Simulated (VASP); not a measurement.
# YSe (I4/mmm) in VASP: notebook

Runs on YSe. Level: PBEsol. Tasks: single point.

All numbers are computed with VASP 6.6.1; they aren't measurements. Logs are shortened: lines on timing, memory, paths and dates and some standing lists are left out, and cuts for length are marked.

## Step 1: The cell of the first run

Symmetry: I4/mmm, No. 139, tetragonal system. The conventional cell has a = 4.188 Å, b = 4.188 Å, c = 5.836 Å, α = 90.00°, β = 90.00°, γ = 90.00°. Y (site symmetry 4/mmm) is surrounded by 6 Se at 2.92 to 2.96 Å. Se (site symmetry 4/mmm) has 6 Y at 2.92 to 2.96 Å as nearest neighbours.

## Step 2: Single point, PBEsol (strain +0.030 along x and y, +0.015 along z, atoms carried along)

The input, INCAR:

```
  ALGO = Normal
  EDIFF = 1E-6
  ENCUT = 520
  GGA = PS
  ISIF = 2
  ISMEAR = 0
  LASPH = T
  LCHARG = F
  LREAL = F
  LWAVE = F
  NBANDS = 16
  NELM = 100
  PREC = Accurate
  SIGMA = 0.15
```

The input, KPOINTS:

```
k-points
0
Gamma
  14 14 14
```

The input, POSCAR:

```
YSe
1.0
    0.0000000000      2.9612500000      2.9181250000
    2.9612500000      0.0000000000      2.9181250000
    2.9612500000      2.9612500000      0.0000000000
Y Se
1 1
Direct
    0.0000000000      0.0000000000      0.0000000000
    0.5000000000      0.5000000000      0.5000000000
```

Potentials or basis: VASP PAW PBE potentials, release 64 (Y_sv, Se).

Launch:

```
cat potpaw_PBE.64/Y_sv/POTCAR potpaw_PBE.64/Se/POTCAR > POTCAR
mpirun -np 1 vasp_std > vasp.out
```

OUTCAR:

```text
EDIFF = 1E-6
   ENCUT = 520
   GGA = PS
   ISIF = 2
   ISMEAR = 0
   LASPH = T
   LREAL = F
   NELM = 100
   PREC = Accurate

 ion  position               nearest neighbor table
   1  0.000  0.000  0.000-   2 2.92   2 2.92   2 2.96   2 2.96   2 2.96   2 2.96
   2  0.500  0.500  0.500-   1 2.92   1 2.92   1 2.96   1 2.96   1 2.96   1 2.96

  LATTYP: Found a body centered tetragonal cell.
 ALAT       =     4.1878399116
 C/A-ratio  =     1.3936182192

  Lattice vectors:

 A1 = (   0.0000000000,  -2.9612500000,  -2.9181250000)
 A2 = (   0.0000000000,   2.9612500000,  -2.9181250000)
 A3 = (   2.9612500000,   0.0000000000,   2.9181250000)

Analysis of symmetry for initial positions (statically):
=====================================================================
 Subroutine PRICEL returns:
 Original cell was already a primitive cell.

 Routine SETGRP: Setting up the symmetry group for a
 body centered tetragonal supercell.

 Subroutine GETGRP returns: Found 16 space group operations
 (whereof 16 operations were pure point group operations)
 out of a pool of 16 trial point group operations.

The static configuration has the point symmetry D_4h.

Analysis of symmetry for dynamics (positions and initial velocities):
=====================================================================
 Subroutine PRICEL returns:
 Original cell was already a primitive cell.

 Routine SETGRP: Setting up the symmetry group for a
 body centered tetragonal supercell.

 Subroutine GETGRP returns: Found 16 space group operations
 (whereof 16 operations were pure point group operations)
 out of a pool of 16 trial point group operations.

The dynamic configuration has the point symmetry D_4h.

 Subroutine INISYM returns: Found 16 space group operations
 (whereof 16 operations are pure point group operations),
 and found     1 'primitive' translations

----------------------------------------------------------------------------------------

                                     Primitive cell

  volume of cell :      51.1781

  direct lattice vectors                    reciprocal lattice vectors
     0.000000000  2.961250000  2.918125000    -0.168847615  0.168847615  0.171342900
     2.961250000  0.000000000  2.918125000     0.168847615 -0.168847615  0.171342900
     2.961250000  2.961250000  0.000000000     0.168847615  0.168847615 -0.171342900

  length of vectors
     4.157457766  4.157457766  4.187839912     0.293900363  0.293900363  0.293900363

  position of ions in fractional coordinates (direct lattice)
     0.000000000  0.000000000  0.000000000
     0.500000000  0.500000000  0.500000000

  ion indices of the primitive-cell ions
   primitive index   ion index
                 1           1
                 2           2

----------------------------------------------------------------------------------------

 KPOINTS: k-points

Automatic generation of k-mesh.
 Grid dimensions read from file:
 generate k-points for:   14   14   14

 Generating k-lattice:

  Cartesian coordinates                     Fractional coordinates (reciprocal lattice)
    -0.012060544  0.012060544  0.012238779     0.071428571  0.000000000  0.000000000
     0.012060544 -0.012060544  0.012238779     0.000000000  0.071428571  0.000000000
     0.012060544  0.012060544 -0.012238779     0.000000000  0.000000000  0.071428571

  Length of vectors
     0.020992883  0.020992883  0.020992883

  Shift w.r.t. Gamma in fractional coordinates (k-lattice)
     0.000000000  0.000000000  0.000000000

 Subroutine IBZKPT returns following result:
 ===========================================

 Found    244 irreducible k-points:

 Following reciprocal coordinates:
            Coordinates               Weight
  0.000000  0.000000  0.000000      1.000000
  0.071429  0.000000  0.000000      8.000000
  0.142857 -0.000000  0.000000      8.000000
  0.214286  0.000000  0.000000      8.000000
  0.285714  0.000000  0.000000      8.000000
  0.357143 -0.000000  0.000000      8.000000
[... 16 lines left out ...]
  0.214286  0.142857  0.000000      8.000000
  0.285714  0.142857  0.000000      8.000000
 [... further k-points ...]
   k-points           NKPTS =    244   k-points in BZ     NKDIM =    244   number of bands    NBANDS=     16
   number of dos      NEDOS =    301   number of ions     NIONS =      2
   total plane-waves  NPLWV =  32768
   dimension x,y,z NGX =    32 NGY =   32 NGZ =   32
   dimension x,y,z NGXF=    64 NGYF=   64 NGZF=   64
   ions per type =               1   1
   NGX,Y,Z   is equivalent  to a cutoff of  12.80, 12.80, 12.70 a.u.
   NGXF,Y,Z  is equivalent  to a cutoff of  25.59, 25.59, 25.41 a.u.
 SYSTEM =  unknown system
   PREC   = accura    normal or accurate (medium, high low for compatibility)
   ISTART =      0    job   : 0-new  1-cont  2-samecut
   ICHARG =      2    charge: 1-file 2-atom 10-const
   ISPIN  =      1    spin polarized calculation?
   LNONCOLLINEAR =      F non collinear calculations
   LSORBIT =      F    spin-orbit coupling
   LASPH  =      T    aspherical Exc in radial PAW
   ENCUT  =  520.0 eV  38.22 Ry    6.18 a.u.   7.73  7.73  7.79*2*pi/ulx,y,z
   NELM   =    100;   NELMIN=  2; NELMDL= -5     # of ELM steps
   EDIFF  = 0.1E-05   stopping-criterion for ELM
   LREAL  =      F    real-space projection
   EDIFFG = 0.1E-04   stopping-criterion for IOM
   NSW    =      0    number of steps for IOM
   IBRION =     -1    ionic relax: 0-MD 1-quasi-New 2-CG
   NFREE  =      0    steps in history (QN), initial steepest desc. (CG)
   ISIF   =      2    stress and relaxation
   ISYM   =      2    0-nonsym 1-usesym 2-fastsym
   POTIM  = 0.5000    time-step for ionic-motion
   TEBEG  =    0.0;   TEEND  =   0.0 temperature during run
   PSTRESS=    0.0 pullay stress
   NELECT =      17.0000    total number of electrons
   NUPDOWN=      -1.0000    fix difference up-down
   EMIN   =  10.00;   EMAX   =-10.00  energy-range for DOS
   EFERMI =   0.00;   METHOD = LEGACY
   ISMEAR =     0;   SIGMA  =   0.15  broadening in eV -4-tet -1-fermi 0-gaus
   EFERMI_NEDOS =   21; number of points for ismear=-14 and -15
   IALGO  =     38    algorithm
   IMIX   =      4    mixing-type and parameters
     AMIX     =   0.40;   BMIX     =  1.00
     AMIX_MAG =   1.60;   BMIX_MAG =  1.00
  volume/ion in A,a.u.               =      25.59       172.68
  Fermi-wavevector in a.u.,A,eV,Ry     =   1.133783  2.142538 17.489786  1.285463
  Thomas-Fermi vector in A             =   2.270486
   LORBIT       =      0    0 simple, 1 ext, 2 COOP (PROOUT), +10 PAW based schemes
   GGA     = PS    functional components
   LHFCALC =     F    Hartree Fock is set to
   AEXX    =    0.0000 exact exchange contribution
   IVDW    =     0    specifies the selected vdW correction
   LEPSILON=     F    determine dielectric tensor
   LRPA    =     F    only Hartree local field effects (RPA)
 non-spin polarized calculation
 Gauss-broadening in eV      SIGMA  =   0.15
  energy-cutoff  :      520.00
  volume of cell :       51.18
 maximum number of plane-waves:      1395
   NGX = 15   NGY = 15   NGZ = 15

 number of electron      16.9999999 magnetization

 Free energy of the ion-electron system (eV)
  ---------------------------------------------------
  ext. energy  EPLUGINS =         0.00000000
  ---------------------------------------------------
  free energy    TOTEN  =       -14.26296140 eV

  energy without entropy =      -14.24910211  energy(sigma->0) =      -14.25603175

 E-fermi :   5.3174     XC(G=0):  -9.9947

 val. band max:        5.3168535273   @ k =  -0.1429   0.0714   0.0000
 cond. band min:       5.3193120570   @ k =  -0.1429   0.0714   0.2143
 fundamental gap:      0.0024585297
 Fermi energy:         5.3173665620

 k-point     1 :       0.0000    0.0000    0.0000
  band No.  band energies     occupation
      1     -38.4972      2.00000
      2     -18.4669      2.00000
      3     -18.4669      2.00000
      4     -18.4641      2.00000
      5      -9.5660      2.00000
      6       2.2950      2.00000
[... 8 lines left out ...]
     15      11.3673      0.00000
     16      16.4281      0.00000

 k-point     2 :       0.0714    0.0000    0.0000
  band No.  band energies     occupation
      1     -38.4967      2.00000
      2     -18.4763      2.00000
      3     -18.4677      2.00000
      4     -18.4655      2.00000
      5      -9.5277      2.00000
      6       1.9597      2.00000
[... 8 lines left out ...]
     15      11.5545      0.00000
     16      15.7681      0.00000

 k-point     3 :       0.1429   -0.0000    0.0000
  band No.  band energies     occupation
      1     -38.4953      2.00000
      2     -18.5046      2.00000
      3     -18.4699      2.00000
      4     -18.4672      2.00000
      5      -9.4187      2.00000
      6       1.2424      2.00000
[... 8 lines left out ...]
     15      12.0174      0.00000
     16      14.6889      0.00000

 k-point     4 :       0.2143    0.0000    0.0000
  band No.  band energies     occupation
      1     -38.4932      2.00000
      2     -18.5450      2.00000
      3     -18.4732      2.00000
      4     -18.4696      2.00000
      5      -9.2564      2.00000
      6       0.4714      2.00000
[... 8 lines left out ...]
     15      12.2529      0.00000
     16      14.1787      0.00000

 k-point     5 :       0.2857    0.0000    0.0000
  band No.  band energies     occupation
      1     -38.4909      2.00000
      2     -18.5891      2.00000
      3     -18.4768      2.00000
      4     -18.4722      2.00000
      5      -9.0681      2.00000
      6      -0.2207      2.00000
[... 8 lines left out ...]
     15      11.9282      0.00000
     16      13.0378      0.00000

 k-point     6 :       0.3571   -0.0000    0.0000
  band No.  band energies     occupation
      1     -38.4888      2.00000
      2     -18.6282      2.00000
      3     -18.4800      2.00000
      4     -18.4745      2.00000
      5      -8.8898      2.00000
      6      -0.7660      2.00000
[... 8 lines left out ...]
     15      11.9887      0.00000
     16      11.9981      0.00000

 k-point     7 :       0.4286    0.0000    0.0000
  band No.  band energies     occupation
      1     -38.4873      2.00000
      2     -18.6549      2.00000
      3     -18.4822      2.00000
      4     -18.4761      2.00000
      5      -8.7607      2.00000
      6      -1.1165      2.00000
[... 8 lines left out ...]
     15      11.1112      0.00000
     16      11.2744      0.00000

 k-point     8 :       0.5000    0.0000    0.0000
  band No.  band energies     occupation
      1     -38.4868      2.00000
      2     -18.6643      2.00000
      3     -18.4830      2.00000
      4     -18.4766      2.00000
      5      -8.7133      2.00000
      6      -1.2377      2.00000
[... 8 lines left out ...]
     15      10.5650      0.00000
     16      10.6752      0.00000

 k-point     9 :       0.0714    0.0714    0.0000
  band No.  band energies     occupation
      1     -38.4965      2.00000
      2     -18.4742      2.00000
      3     -18.4699      2.00000
      4     -18.4699      2.00000
      5      -9.5128      2.00000
      6       1.7641      2.00000
[... 8 lines left out ...]
     15      11.6235      0.00000
     16      15.7491      0.00000
[... 172 lines left out ...]
 k-point    19 :      -0.2143    0.0714    0.0000
  band No.  band energies     occupation
      1     -38.4921      2.00000
      2     -18.5589      2.00000
      3     -18.4795      2.00000
      4     -18.4716      2.00000
      5      -9.1849      2.00000
      6       0.1772      2.00000
[... 8 lines left out ...]
     15      12.1864      0.00000
     16      13.1933      0.00000

 k-point    20 :      -0.1429    0.0714    0.0000
  band No.  band energies     occupation
      1     -38.4943      2.00000
      2     -18.5192      2.00000
      3     -18.4754      2.00000
      4     -18.4686      2.00000
      5      -9.3493      2.00000
      6       0.8445      2.00000
[... 8 lines left out ...]
     15      12.2888      0.00000
     16      13.7583      0.00000

 k-point    21 :      -0.0714    0.0714    0.0000
  band No.  band energies     occupation
      1     -38.4959      2.00000
      2     -18.4899      2.00000
      3     -18.4701      2.00000
      4     -18.4672      2.00000
      5      -9.4702      2.00000
      6       1.4988      2.00000
[... 8 lines left out ...]
     15      11.8354      0.00000
     16      14.8503      0.00000

 k-point    22 :       0.1429    0.1429    0.0000
  band No.  band energies     occupation
      1     -38.4945      2.00000
      2     -18.5008      2.00000
      3     -18.4782      2.00000
      4     -18.4782      2.00000
      5      -9.3750      2.00000
      6       0.8437      2.00000
[... 8 lines left out ...]
     15      12.2975      0.00000
     16      14.6256      0.00000

 k-point    23 :       0.2143    0.1429    0.0000
  band No.  band energies     occupation
      1     -38.4929      2.00000
      2     -18.5270      2.00000
      3     -18.4836      2.00000
      4     -18.4804      2.00000
      5      -9.2696      2.00000
      6       0.3973      2.00000
[... 8 lines left out ...]
     15      12.6837      0.00000
     16      13.5528      0.00000

 k-point    24 :       0.2857    0.1429    0.0000
  band No.  band energies     occupation
      1     -38.4909      2.00000
      2     -18.5631      2.00000
      3     -18.4884      2.00000
      4     -18.4821      2.00000
      5      -9.1296      2.00000
      6      -0.0420      2.00000
[... 8 lines left out ...]
     15      12.2012      0.00000
     16      13.1300      0.00000

 [... further k-points ...]

------------------------ aborting loop because EDIFF is reached ----------------------------------------

  FORCE on cell =-STRESS in cart. coord.  units (eV):
  Direction    XX          YY          ZZ          XY          YZ          ZX
  --------------------------------------------------------------------------------------
  -------------------------------------------------------------------------------------
  Total       -2.4748582     -2.4748582     -1.9095376      0.0000000      0.0000000     -0.0000000
  in kB      -77.4777279    -77.4777279    -59.7798435      0.0000000      0.0000000     -0.0000000
  external PRESSURE =     -71.5784331 kB  Pullay stress =       0.0000000 kB

 VOLUME and BASIS-vectors are now :
 -----------------------------------------------------------------------------
  energy-cutoff  :      520.00
  volume of cell :       51.18
      direct lattice vectors                 reciprocal lattice vectors
     0.000000000  2.961250000  2.918125000    -0.168847615  0.168847615  0.171342900
     2.961250000  0.000000000  2.918125000     0.168847615 -0.168847615  0.171342900
     2.961250000  2.961250000  0.000000000     0.168847615  0.168847615 -0.171342900

 POSITION                                       TOTAL-FORCE (eV/Angst)
 -----------------------------------------------------------------------------------
      0.00000      0.00000      0.00000        -0.000000      0.000000     -0.000000
      2.96125      2.96125      2.91812         0.000000     -0.000000      0.000000
 -----------------------------------------------------------------------------------
    total drift:                                0.000000     -0.000000     -0.000000

  FREE ENERGIE OF THE ION-ELECTRON SYSTEM (eV)
  ---------------------------------------------------
  free  energy   TOTEN  =       -14.2629613953 eV

  energy  without entropy=      -14.2491021105  energy(sigma->0) =      -14.25603175
```

Run time: 1.8 min. Hardware: 1 thread of Intel Xeon Platinum 8259CL at 2.50GHz (Skylake/Cascade Lake), shared host; peak memory 0.37 GiB.

What came out:

```
Free energy            : -14.2630 eV
Pressure               : -7.2 GPa
Band gap on the k mesh : none (metal or under the smearing width)
```

Stress tensor (GPa, compression positive):
```
-7.75  0.00  0.00
 0.00 -7.75  0.00
 0.00  0.00 -5.98
```

Caveat: the PAW data sets were made with another functional, which shifts forces and pressure a little.

## Step 3: Single point, PBEsol (strain -0.015 along x and y, +0.030 along z, atoms carried along)

The input, INCAR:

```
SYSTEM = YSe
PREC = Accurate
ENCUT = 520
EDIFF = 1E-6
ISMEAR = 0
SIGMA = 0.15
LREAL = .False.
LASPH = .True.
NELM = 60
ALGO = Normal
ISIF = 2
LWAVE = .False.
LCHARG = .True.
GGA = PS
LELF = .True.
LVHAR = .True.
NBANDS = 16
```

The input, KPOINTS:

```
Automatic mesh
0
Gamma
  14 14 14
  0 0 0
```

The input, POSCAR:

```
YSe
1.0
    0.0000000000      2.8318750000      2.9612500000
    2.8318750000      0.0000000000      2.9612500000
    2.8318750000      2.8318750000      0.0000000000
Y Se
1 1
Direct
    0.0000000000      0.0000000000      0.0000000000
    0.5000000000      0.5000000000      0.5000000000
```

Potentials or basis: VASP PAW PBE potentials, release 64 (Y_sv, Se).

Launch:

```
cat potpaw_PBE.64/Y_sv/POTCAR potpaw_PBE.64/Se/POTCAR > POTCAR
mpirun -np 1 vasp_std > vasp.out
```

It took 74 s on 1 thread of Intel Xeon 6975P-C (Granite Rapids), shared host; peak memory 0.35 GiB.

The run converged. Its results:

```yaml
Free_energy: -14.3475 eV
Pressure: -2.0 GPa
Band_gap_on_the_k_mesh: none (metal or under the smearing width)
```

Stress tensor (GPa, compression positive):
```
 0.41  0.00  0.00
 0.00  0.41  0.00
 0.00  0.00 -6.75
```

Levels at points of the mesh, in eV from the Fermi level:
```
           k point  band 7  band 8  band 9  band 10  band 11  band 12
(0.00, 0.00, 0.00)   -2.96   -2.96   -0.46    -0.08    -0.08     0.11
(0.50, 0.00, 0.00)   -4.85   -4.84    1.65     2.21     2.31     2.40
(0.50, 0.50, 0.00)   -3.74   -3.74   -2.14     1.57     2.46     3.15
(0.50, 0.00, 0.50)   -3.92   -3.91   -2.14     1.62     2.43     2.97
```

Caveat: the PAW data sets were made with another functional, which shifts forces and pressure a little.
